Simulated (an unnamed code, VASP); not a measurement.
# MoS2 in two plane-wave programs

One calculation is typed for both programs; each brings its own data sets. How far apart do they land? Of the first pair: The structure shown is the start of the unnamed-code relaxation below; VASP solves that cell, so the two are compared at the walk's first step.

Program: the unnamed code. Level of theory: plane waves, with VASP 6.6.1 beside it; PBE with D3(BJ). Results are calculated unless marked as measured.

## 1. Set-up

The cell holds 6 atoms: 4 S and 2 Mo. Cell: a = 3.169 Å, b = 3.169 Å, c = 25.292 Å, α = 90.0°, β = 90.0°, γ = 120.0°. It derives from MoS2. Vacuum lies along c.

## 2. The unnamed code: relaxation, PBE with D3(BJ)

The unnamed code runs on its default PAW (the set named soft_2) files.

The two programs are compared at the cell with which this relaxation starts, whose forces are those of its first step.

The input, input.yaml:

```yaml
crystal:
  lattice:
    - [3.169, 0.0, 0.0]
    - [-1.5845, 2.744434505, 0.0]
    - [0.0, 0.0, 25.292296]
  atoms:
    - { symbol: S, position: [0.333333333, 0.666666667, 0.683698151] }
    - { symbol: Mo, position: [0.666666667, 0.333333333, 0.62181575] }
    - { symbol: S, position: [0.333333333, 0.666666667, 0.559933349] }
    - { symbol: S, position: [0.666666667, 0.333333333, 0.440066651] }
    - { symbol: Mo, position: [0.333333333, 0.666666667, 0.37818425] }
    - { symbol: S, position: [0.666666667, 0.333333333, 0.316301849] }
kpoints:
  mp_grid: { grid: [12, 12, 1] }
scf:
  occupations: { method: fermi_dirac, width: 0.02 }
  n_extra_bands: 8
hamiltonian:
  xc: pbe
  pseudopotentials: { kind: paw }
  dispersion: d3bj
output:
  forces: true
  write_potential: true
  volumetric_format: []
relax:
  f_tol: 0.01
  max_steps: 40
  cell: { fix: [c, alpha, beta] }
```

On the command line:

```sh
$ dft run input.yaml --threads 4 --pin off --max-ram 8192MiB --backend cpu --events-out ev --progress --plain --runs-dir out
```

Numbers of over 12 decimals in the logs are rounded to 6 here.

Output:

```text
scf.n_extra_bands = 8 over 26 filled bands (N_el = 52.0): the run solves 34 bands
Engine: dft, aarch64-unknown-linux-gnu
Pseudopotentials: kind: paw
Pseudopotential: S, paw, valence charge 6, recommended cutoff 420 eV (normal), S.paw
Pseudopotential: Mo, paw, valence charge 14, recommended cutoff 420 eV (normal), Mo.paw
Functional definition: PBE
  parameter kappa = 0.804
  parameter beta = 0.066725
  exchange = pbe_x(kappa = kappa, mu = beta*pi^2/3)
  correlation = pbe_c(beta = beta)
Crystal: 6 atoms, lattice volume = 219.970 Å³
Basis set: ecut = 420 eV, 4297 PW (Γ), exchange–correlation on 48×48×360 points (8 copies of the dense FFT grid, shifted against one another)
Bands: 34, of which v1, the nominal top of the filled ones, is band 26 counted from 1 (25 counted from 0)
Symmetry: 12 space group operations
Space group: P-3m1 (ITA 164), of the structure as read, at distance tolerance 6.0e-5 Å
k-points: 19 of 144
Non-local potential: S, projectors of the file, l = 0: 2, l = 1: 2, l = 2: 2
Non-local potential: Mo, projectors of the file, l = 0: 3, l = 1: 2, l = 2: 2, l = 3: 1
PAW form: soft (Blöchl's): semilocal exchange-correlation on the pseudo side does not see the compensation charge
PAW one-centre angular grid: S, 110 points (default); XC on 64 Gauss nodes
PAW one-centre angular grid: Mo, 590 points (default); XC on 64 Gauss nodes
Initial density: superposition of atomic densities (neutral atoms: chi_scale 0, normalization atom), corrected by the library's trained network
Initial wavefunctions: pseudopotential atomic-orbital guess
Functional: x = pbe(κ = 0.804, μ = 0.219515), c = pbe(β = 0.066725)
SCF iter   1: F=—  HF=-13527.785126 eV  |F-HF|=—  |Δ(HF+E_count)|=         —  Δρ=4.10e-3  dr2=7.79e-2  ethr=1.77e-3  ⟨swp⟩=11.9  Hψ=3792  notcnv=0
preconditioner: auto → none  [insulator: Δε(μ)=1.235 eV  Ē_g=8.089 eV  σ=0.020 eV  W_gap=1.00  n_scr=16 (ndim 8)  ℏωp=15.0 eV  f_vac=0.502  D(μ)=0.00/eV (n_scr^D=0)  ε∞_Penn≈4.4]
SCF iter   2: F=—  HF=-13527.917146 eV  |F-HF|=—  |Δ(HF+E_count)|=   1.32e-1  Δρ=7.38e-3  dr2=1.46e0  ethr=1.50e-4  ⟨swp⟩=4.9  Hψ=1730  notcnv=0  defer=50
SCF iter   3: F=—  HF=-13527.790067 eV  |F-HF|=—  |Δ(HF+E_count)|=   1.27e-1  Δρ=1.86e-3  dr2=6.97e-3  ethr=1.50e-4  ⟨swp⟩=4.6  Hψ=1487  notcnv=0  defer=45
SCF iter   4: F=—  HF=-13527.796057 eV  |F-HF|=—  |Δ(HF+E_count)|=   5.99e-3  Δρ=1.76e-3  dr2=1.99e-2  ethr=1.34e-5  ⟨swp⟩=2.5  Hψ=1229  notcnv=0  defer=46
SCF iter   5: F=—  HF=-13527.793567 eV  |F-HF|=—  |Δ(HF+E_count)|=   2.49e-3  Δρ=2.64e-4  dr2=4.78e-4  ethr=1.34e-5  ⟨swp⟩=2.1  Hψ=965  notcnv=0  defer=45
SCF iter   6: F=—  HF=-13527.793525 eV  |F-HF|=—  |Δ(HF+E_count)|=   4.25e-5  Δρ=4.66e-5  dr2=6.33e-6  ethr=9.20e-7  ⟨swp⟩=2.0  Hψ=868  notcnv=0  defer=45
SCF iter   7: F=—  HF=-13527.793507 eV  |F-HF|=—  |Δ(HF+E_count)|=   1.79e-5  Δρ=1.25e-5  dr2=4.18e-7  ethr=1.22e-8  ⟨swp⟩=2.6  Hψ=1174  notcnv=0  defer=45
SCF iter   8: F=-13527.793507 eV  HF=-13527.793507 eV  |F-HF|=4.03e-8  |Δ(HF+E_count)|=   3.06e-7  Δρ=2.73e-6  dr2=2.59e-8  ethr=1.92e-10  ⟨swp⟩=11.0  Hψ=4872  notcnv=0
SCF 1 converged in 8 iterations: F = -13527.793507 eV  dr2 = 2.59e-8
  greatest PAW one-centre occupation: 0.998 electrons in one spin orbital (limit 2), on the Mo atom at site 4 (counted from 0), in its partial waves of l = 0
relax step   1: F+E_penalty+E_count = -13527.79350742 eV  Δ(F+E_penalty+E_count) = +0.000e0 eV  max|allowed force component| = 6.461e-2 eV/Å  Δτ_max = 0.0000 Å  P = -0.727 GPa  Ω = 219.970 Å³  fix = [c, alpha, beta]  reactions: c -0.486 GPa  (8 SCF iters, dr2 threshold 1.00e-7 eV, accepted)
[...]
relax step   6: F+E_penalty+E_count = -13527.80249432 eV  Δ(F+E_penalty+E_count) = -8.558e-5 eV  max|allowed force component| = 4.005e-3 eV/Å  Δτ_max = 0.0106 Å  P = -0.006 GPa  Ω = 217.570 Å³  energy of the carried Pulay correction = +1.328e-4 eV  fix = [c, alpha, beta]  reactions: c -0.013 GPa  (9 SCF iters, dr2 threshold 7.54e-9 eV, accepted)
[...]
relax step   7: F+E_penalty+E_count = -13527.80236337 eV  Δ(F+E_penalty+E_count) = +1.309e-4 eV  max|allowed force component| = 3.994e-3 eV/Å  Δτ_max = 0.0000 Å  P = -0.006 GPa  Ω = 217.570 Å³  fix = [c, alpha, beta]  reactions: c -0.012 GPa  stress off target by 2.60e-3 GPa on what of the cell is left free  SCF on the basis re-selected at this cell (its energy is not comparable with the rows above)  (7 SCF iters)
basis re-selected at this cell: Δ(F+E_penalty+E_count) = +1.309e-4 eV, ΔP = +0.000 GPa vs the last step (what re-selecting the basis moved, of the pressure what is left beyond the Pulay correction that the steps carried, after the strain that the cell walked since its last selection, with what the two solves' SCF thresholds leave and, on support functions, any second-order correction that the steps lacked; it is no m [...]
WARN: The output density's exchange-correlation potential varies sharply where the density is thin. Do not read a vacuum level from v_tot or v_xc, or from such a field of the output density. On a cell that repeats whose density bears no net charge and no dipole along the vacuum's axis use v_es (v_loc + v_h of the components); under efield.dipole_correction with no amplitude use v_es + v_field, which holds any externa [...]
SCF converged after 7 iterations
Free energy (F): -13527.802363 eV
Harris-Foulkes:  -13527.802363 eV  (|F-HF|=1.46e-11)
Internal energy: -13527.802363 eV  (E = F + TS)
E sigma→0 (E₀):  -13527.802363 eV
Fermi energy:    3.115495 eV
--- Per-component energies (eV) ---
  E_band       = -738.949394
  E_kinetic    = 1313.419605
  E_local      = -40578.175785  (includes V_loc(G=0)·N_el)
  E_nonlocal   = 398.409494
  E_hartree    = 19622.455509
  E_xc         = -757.547851
  E_vxc        = -810.728537  (∫ρ·V_xc dr)
  E_paw        = -8803.142472  (= ΣΔE_a)
  E_vpaw       = -306.785242  (= ΣTr[D̂ρ^β])
  E_aug_tail   = 0.000081  (compensation charges beyond the density's cutoff)
  E_ewald      = 15279.034656
  E_disp       = -2.255600  (pairwise vdW)
  E_smearing   = -0.000000  (= −TS)
  E_closure    = 0.000000  (closes the sum)
  Σ components = -13527.802363   (vs F -13527.802363, Δ=0.00e0)
--- Forces (eV/Å), atoms counted from 1 ---
  atom   1  S     -0.00000000     0.00000000    -0.00328305
  atom   2  Mo     0.00000000     0.00000000     0.00399353
  atom   3  S      0.00000000     0.00000000     0.00083901
  atom   4  S      0.00000000    -0.00000000    -0.00083901
  atom   5  Mo    -0.00000000    -0.00000000    -0.00399353
  atom   6  S      0.00000000    -0.00000000     0.00328305
  max |Σ_I F_I| component: 8.10e-18 eV/Å
--- Stress (GPa, compression-positive) ---
       -0.002596       0.000000      -0.000000
        0.000000      -0.002596      -0.000000
       -0.000000      -0.000000      -0.012385
  P = ⅓ Tr σ = -0.0059 GPa (-0.059 kbar)
--- Band table (eV; the first three rows and the last of 19) ---
  k-point 0: bands = [... 22 lower, 0.5901, 0.7448, 1.7631, 2.5294, 4.8475, 4.8475, 4.8711, 4.8711, ... 4 higher]
  k-point 1: bands = [... 22 lower, 0.7171, 1.1027, 1.7488, 2.3766, 4.7294, 4.7434, 4.8216, 4.8748, ... 4 higher]
  k-point 2: bands = [... 22 lower, 0.7427, 1.1561, 1.6107, 1.8843, 4.2753, 4.5011, 4.6294, 4.6428, ... 4 higher]
  k-point 18: bands = [... 22 lower, -0.1184, -0.1184, 1.9693, 2.0696, 3.8127, 3.8127, 4.7394, 5.3313, ... 4 higher]
--- Relaxed structure (6 steps of the walk, 4 accepted, 1 SCFs on fresh bases) ---
  F+E_penalty+E_count = -13527.80236337 eV   max|allowed force component| = 3.994e-3 eV/Å   (the final SCF, on the basis selected at the relaxed cell)
  cell:  # Å, volume = 217.5701 Å³
    - [3.151666, 0.0, 0]
    - [-1.575833, 2.729422, 0]
    - [0, 0, 25.292296]
  atoms:
    - { symbol: S, position: [0.333333, 0.666667, 0.681714] }
    - { symbol: Mo, position: [0.666667, 0.333333, 0.619726] }
    - { symbol: S, position: [0.333333, 0.666667, 0.557810] }
    - { symbol: S, position: [0.666667, 0.333333, 0.442190] }
    - { symbol: Mo, position: [0.333333, 0.666667, 0.380274] }
    - { symbol: S, position: [0.666667, 0.333333, 0.318286] }
```

The job ended after 14 s (4 threads of Arm Neoverse V2, shared host; peak memory 0.62 GiB).

## 3. VASP: single point, PBE with D3(BJ), start cell, pair 1

The same cell, functional, mesh and smearing now go to VASP, with its own data sets.

Lines of VASP's logs that name or quote its potential files are left out.

The input, INCAR:

```
SYSTEM = MoS2
PREC = Accurate
ENCUT = 400
EDIFF = 1E-06
NELM = 120
ISMEAR = -1
SIGMA = 0.02
LREAL = .FALSE.
ALGO = Normal
GGA = PE
IVDW = 12
NBANDS = 32
LASPH = .TRUE.
LORBIT = 11
LWAVE = .FALSE.
LCHARG = .FALSE.
ISIF = 2
GGA_COMPAT = .FALSE.
EFERMI = MIDGAP
KPAR = 2
```

The input, POSCAR:

```
MoS2
1.0
    3.1690000000      0.0000000000      0.0000000000
   -1.5845000000      2.7444350000      0.0000000000
    0.0000000000      0.0000000000     25.2922960000
S Mo
4 2
Direct
    0.3333332726      0.6666665452      0.6836981506
    0.3333332726      0.6666665452      0.5599333489
    0.6666667274      0.3333334548      0.4400666511
    0.6666667274      0.3333334548      0.3163018494
    0.6666667274      0.3333334548      0.6218157497
    0.3333332726      0.6666665452      0.3781842503
```

The input, KPOINTS:

```
Automatic mesh
0
Gamma
12 12 1
0 0 0
```

Potentials, in the order of the species: S and Mo_sv (PBE family, release 64).

On the command line:

```sh
$ mpirun -np 2 vasp_std
```

Output:

```text
[banner, memory and clock lines left out]
running    2 mpi-ranks, on    1 nodes
 distrk:  each k-point on    1 cores,    2 groups
 distr:  one band on    1 cores,    1 groups

 POSCAR found type information on POSCAR S Mo
 POSCAR found :  2 types and       6 ions
 LDA part: xc-table for (Slater+PW92), standard interpolation
 POSCAR, INCAR and KPOINTS ok, starting setup
 FFT: planning ... GRIDC
 FFT: planning ... GRID_SOFT
 FFT: planning ... GRID
 WAVECAR not read
 entering main loop
       N       E                     dE             d eps       ncg     rms          rms(c)
DAV:   1     0.377999979644E+03    0.37800E+03   -0.25442E+04  1552   0.114E+03
DAV:   2    -0.214957422880E+02   -0.39950E+03   -0.39208E+03  1592   0.309E+02
DAV:   3    -0.459170355810E+02   -0.24421E+02   -0.24174E+02  1544   0.706E+01
DAV:   4    -0.466128450988E+02   -0.69581E+00   -0.69360E+00  1600   0.119E+01
DAV:   5    -0.466310272647E+02   -0.18182E-01   -0.18171E-01  1512   0.191E+00    0.338E+01
DAV:   6    -0.444522089856E+02    0.21788E+01   -0.20521E+01  1320   0.246E+01    0.130E+01
DAV:   7    -0.440846419123E+02    0.36757E+00   -0.98786E+00  1376   0.165E+01    0.824E+00
DAV:   8    -0.436512475632E+02    0.43339E+00   -0.17379E+00  1576   0.746E+00    0.287E+00
DAV:   9    -0.436662533855E+02   -0.15006E-01   -0.17915E-01  1648   0.203E+00    0.148E+00
DAV:  10    -0.436519180743E+02    0.14335E-01   -0.81095E-02  1488   0.163E+00    0.342E-01
DAV:  11    -0.436515891490E+02    0.32893E-03   -0.35209E-03  1512   0.325E-01    0.220E-01
DAV:  12    -0.436511871506E+02    0.40200E-03   -0.74494E-04  1504   0.127E-01    0.987E-02
DAV:  13    -0.436510789416E+02    0.10821E-03   -0.45862E-04  1592   0.103E-01    0.260E-02
DAV:  14    -0.436511137190E+02   -0.34777E-04   -0.29467E-05  1368   0.259E-02    0.149E-02
DAV:  15    -0.436512038074E+02   -0.90088E-04   -0.57207E-05  1288   0.258E-02    0.105E-02
DAV:  16    -0.436512447307E+02   -0.40923E-04   -0.19049E-05  1312   0.167E-02    0.479E-03
DAV:  17    -0.436512929951E+02   -0.48264E-04   -0.65606E-06  1224   0.803E-03    0.651E-03
DAV:  18    -0.436513162474E+02   -0.23252E-04   -0.13650E-06  1024   0.573E-03    0.144E-03
DAV:  19    -0.436513290431E+02   -0.12796E-04   -0.46553E-06  1152   0.578E-03    0.341E-03
DAV:  20    -0.436513436135E+02   -0.14570E-04   -0.63426E-07   928   0.395E-03    0.110E-03
DAV:  21    -0.436513601258E+02   -0.16512E-04   -0.90284E-07  1008   0.257E-03    0.899E-04
DAV:  22    -0.436513673462E+02   -0.72204E-05   -0.34141E-07   960   0.143E-03    0.842E-04
DAV:  23    -0.436513703045E+02   -0.29583E-05   -0.14020E-07   904   0.831E-04    0.343E-04
DAV:  24    -0.436513711188E+02   -0.81429E-06   -0.44866E-08   792   0.543E-04
   1 F= -.45859897E+02 E0= -.45859897E+02  d E =-.105664E-14
```

(Continued in part 2 of 2.)

[Lines on the potential files, build, host, timing and source positions are cut from VASP's logs without a mark.]

[Logs are printed without paths, hosts, clocks, repeated set-up lines and the standing remarks that a program may print on its own settings, such as how far it seeks lower states.]

[Hosts, paths, dates, database ids (printed as entryN), source tags and the programs' standing remarks are cut or masked in the printed files.]

[VASP runs that did not converge can be left out without a line of their own.]
